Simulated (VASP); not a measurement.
# TaGa3 (I4/mmm) in VASP: electric field gradients with PBEsol

Aim: the electric field gradients of TaGa3 with PBEsol.

Everything below comes from runs of VASP 6.6.1. Logs are shortened: lines on timing, memory, paths and dates and some standing lists are left out, and cuts for length are marked.

## (1) The cell of the first run

The structure is tetragonal, space group I4/mmm (No. 139). Conventional cell: a = 3.790 Å, b = 3.790 Å, c = 8.664 Å, α = 90.00°, β = 90.00°, γ = 90.00°. Ta (site symmetry 4/mmm) has 12 Ga at 2.68 to 2.88 Å within 3.5 Å. Ga (site symmetry 4/mmm) has 4 Ta at 2.68 Å and 8 Ga at 2.88 Å within 3.5 Å. Ga (site symmetry -4m2) has 8 Ga at 2.68 to 2.88 Å and 4 Ta at 2.88 Å within 3.5 Å.

## (2) Electric field gradients, PBEsol

Input file INCAR:

```
ALGO = Normal
EDIFF = 1E-8
ENCUT = 400
GGA = PS
GGA_COMPAT = False
ISIF = 2
ISMEAR = -1
LASPH = True
LCHARG = False
LEFG = True
LREAL = False
LWAVE = False
NBANDS = 34
NELM = 120
PREC = Accurate
SIGMA = 0.03
```

Input file KPOINTS:

```
k-points
0
Gamma
  14 14 14
```

Input file POSCAR:

```
TaGa3
1.0
   -1.8951682315      1.8951682315      4.3318811865
    1.8951682315     -1.8951682315      4.3318811865
    1.8951682315      1.8951682315     -4.3318811865
Ta Ga
1 3
Direct
    0.0000000000      0.0000000000      0.0000000000
    0.5000000000      0.5000000000      0.0000000000
    0.7500000000      0.2500000000      0.5000000000
    0.2500000000      0.7500000000      0.5000000000
```

Potentials or basis: VASP PAW PBE potentials, release 64 (Ta_sv_GW, Ga_d).

Launch:

```
> cat potpaw_PBE.64/Ta_sv_GW/POTCAR potpaw_PBE.64/Ga_d/POTCAR > POTCAR
> mpirun -np 1 vasp_std > vasp.out
```

OUTCAR:

```text
EDIFF = 1E-8
   ENCUT = 400
   GGA = PS
   ISIF = 2
   ISMEAR = -1
   LASPH = True
   LREAL = False
   NELM = 120
   PREC = Accurate

 ion  position               nearest neighbor table
   1  0.000  0.000  0.000-   2 2.68   2 2.68   2 2.68   2 2.68   4 2.88   3 2.88   4 2.88   4 2.88
                             3 2.88   3 2.88   4 2.88   3 2.88
   2  0.500  0.500  0.000-   1 2.68   1 2.68   1 2.68   1 2.68   4 2.88   3 2.88   4 2.88   3 2.88
                             4 2.88   4 2.88   3 2.88   3 2.88
   3  0.750  0.250  0.500-   4 2.68   4 2.68   4 2.68   4 2.68   2 2.88   1 2.88   2 2.88   1 2.88
                             2 2.88   2 2.88   1 2.88   1 2.88
   4  0.250  0.750  0.500-   3 2.68   3 2.68   3 2.68   3 2.68   2 2.88   1 2.88   2 2.88   2 2.88
                             1 2.88   1 2.88   2 2.88   1 2.88

  LATTYP: Found a body centered tetragonal cell.
 ALAT       =     3.7903364630
 C/A-ratio  =     2.2857502118

  Lattice vectors:

 A1 = (  -1.8951682315,   1.8951682315,   4.3318811865)
 A2 = (   1.8951682315,  -1.8951682315,   4.3318811865)
 A3 = (   1.8951682315,   1.8951682315,  -4.3318811865)

Analysis of symmetry for initial positions (statically):
=====================================================================
 Subroutine PRICEL returns:
 Original cell was already a primitive cell.

 Routine SETGRP: Setting up the symmetry group for a
 body centered tetragonal supercell.

 Subroutine GETGRP returns: Found 16 space group operations
 (whereof 16 operations were pure point group operations)
 out of a pool of 16 trial point group operations.

The static configuration has the point symmetry D_4h.

Analysis of symmetry for dynamics (positions and initial velocities):
=====================================================================
 Subroutine PRICEL returns:
 Original cell was already a primitive cell.

 Routine SETGRP: Setting up the symmetry group for a
 body centered tetragonal supercell.

 Subroutine GETGRP returns: Found 16 space group operations
 (whereof 16 operations were pure point group operations)
 out of a pool of 16 trial point group operations.

The dynamic configuration has the point symmetry D_4h.

 Subroutine INISYM returns: Found 16 space group operations
 (whereof 16 operations are pure point group operations),
 and found     1 'primitive' translations

[... 144 lines left out ...]
  energy without entropy =      -26.00558632  energy(sigma->0) =      -26.00698769

 E-fermi :   9.1613     XC(G=0): -12.6586

 val. band max:        9.1609610073   @ k =   0.5000   0.5000   0.3571
 cond. band min:       9.1620975464   @ k =  -0.0714  -0.1429   0.0714
 fundamental gap:      0.0011365391
 Fermi energy:         9.1613217477

 k-point     1 :       0.0000    0.0000    0.0000
  band No.  band energies     occupation
      1     -59.1567      2.00000
      2     -25.7417      2.00000
      3     -25.7417      2.00000
      4     -25.5622      2.00000
      5      -6.4893      2.00000
      6      -6.3953      2.00000
[... 877 lines left out ...]
     33      15.2154      0.00000
     34      15.5981      0.00000

 [... further k-points ...]

------------------------ aborting loop because EDIFF is reached ----------------------------------------

  FORCE on cell =-STRESS in cart. coord.  units (eV):
  Direction    XX          YY          ZZ          XY          YZ          ZX
  --------------------------------------------------------------------------------------
  -------------------------------------------------------------------------------------
  Total       -0.8595568     -0.8595568     -0.8297446      0.0000000      0.0000000      0.0000000
  in kB      -22.1285560    -22.1285560    -21.3610679      0.0000000      0.0000000      0.0000000
  external PRESSURE =     -21.8727266 kB  Pullay stress =       0.0000000 kB

 VOLUME and BASIS-vectors are now :
 -----------------------------------------------------------------------------
  energy-cutoff  :      400.00
  volume of cell :       62.23
      direct lattice vectors                 reciprocal lattice vectors
    -1.895168232  1.895168232  4.331881187     0.000000000  0.263828821  0.115423295
     1.895168232 -1.895168232  4.331881187     0.263828821  0.000000000  0.115423295
     1.895168232  1.895168232 -4.331881187     0.263828821  0.263828821  0.000000000

 POSITION                                       TOTAL-FORCE (eV/Angst)
 -----------------------------------------------------------------------------------
      0.00000      0.00000      0.00000         0.000000     -0.000000      0.000000
      0.00000      0.00000      4.33188         0.000000     -0.000000      0.000000
     -0.00000      1.89517      2.16594         0.000000      0.000000      0.000000
      1.89517     -0.00000      2.16594        -0.000000      0.000000     -0.000000
 -----------------------------------------------------------------------------------
    total drift:                               -0.000000      0.000000      0.000000

  FREE ENERGIE OF THE ION-ELECTRON SYSTEM (eV)
  ---------------------------------------------------
  free  energy   TOTEN  =       -26.0083890670 eV

  energy  without entropy=      -26.0055863169  energy(sigma->0) =      -26.00698769

 Electric field gradients (V/A^2)
---------------------------------------------------------------------
 ion       V_xx      V_yy      V_zz      V_xy      V_xz      V_yz
---------------------------------------------------------------------
   1      71.034    71.034  -142.068     0.001     0.001     0.001
   2     -61.097   -61.097   122.194    -0.005    -0.004    -0.004
   3      10.098    10.098   -20.196    -0.005    -0.004    -0.004
   4      10.098    10.098   -20.196    -0.005    -0.004    -0.004
---------------------------------------------------------------------

 Electric field gradients after diagonalization (V/A^2)
 (convention: |V_zz| > |V_xx| > |V_yy|)
----------------------------------------------------------------------
 ion       V_xx      V_yy      V_zz     asymmetry (V_yy - V_xx)/ V_zz
----------------------------------------------------------------------
   1      71.035    71.033  -142.068       0.000
   2     -61.102   -61.092   122.194       0.000
   3      10.103    10.093   -20.196       0.000
   4      10.103    10.093   -20.196       0.000
----------------------------------------------------------------------

           NMR quadrupolar parameters

 Cq : quadrupolar parameter    Cq=e*Q*V_zz/h
 eta: asymmetry parameters     (V_yy - V_xx)/ V_zz
 Q  : nuclear electric quadrupole moment in mb (millibarn)
----------------------------------------------------------------------
 ion       Cq(MHz)       eta       Q (mb)
----------------------------------------------------------------------
   1      -0.344       0.000       1.000
   2       0.295       0.000       1.000
   3      -0.049       0.000       1.000
   4      -0.049       0.000       1.000
----------------------------------------------------------------------
```

stdout:

```text
POSCAR found type information on POSCAR TaGa
 POSCAR found :  2 types and       4 ions
 scaLAPACK will be used
 -----------------------------------------------------------------------------
|                                                                             |
|                                                                             |
|     You enforced a specific xc type in the INCAR file but a different       |
|     I HOPE YOU KNOW WHAT YOU ARE DOING!                                     |
|                                                                             |
 -----------------------------------------------------------------------------

 LDA part: xc-table for (Slater+PW92), standard interpolation
 POSCAR, INCAR and KPOINTS ok, starting setup
 FFT: planning ... GRIDC
 FFT: planning ... GRID_SOFT
 FFT: planning ... GRID
 WAVECAR not read
 entering main loop
ion   1

ion   2

ion   3

ion   4
```

Wall time 10 min (1 thread of AMD EPYC 7R13 (Zen 3), shared host); peak memory 0.41 GiB.

What came out:

- Free energy: -26.0084 eV
- Pressure: -2.2 GPa
- Band gap on the k mesh: zero (bands 26 and 27 overlap by 0.73 eV)
- Largest electric field gradient by atom: Ta -142.1; Ga +122.2, -20.2 (each value once) V/Å²

Electric field gradients, principal values (V/Å²):
| atom | least | middle | greatest (by size) |
| --- | --- | --- | --- |
| 1 Ta | 71.033 | 71.035 | -142.068 |
| 2 Ga | -61.092 | -61.102 | 122.194 |
| 3 Ga | 10.093 | 10.103 | -20.196 |
| 4 Ga | 10.093 | 10.103 | -20.196 |

Caveat: without QUAD_EFG the Cq values of the log hold for a quadrupole moment of 1 mb, not for the nuclei; the PAW data sets were made with another functional, which shifts forces and pressure a little; spin-orbit coupling is left out, which moves the levels of the heavy elements.
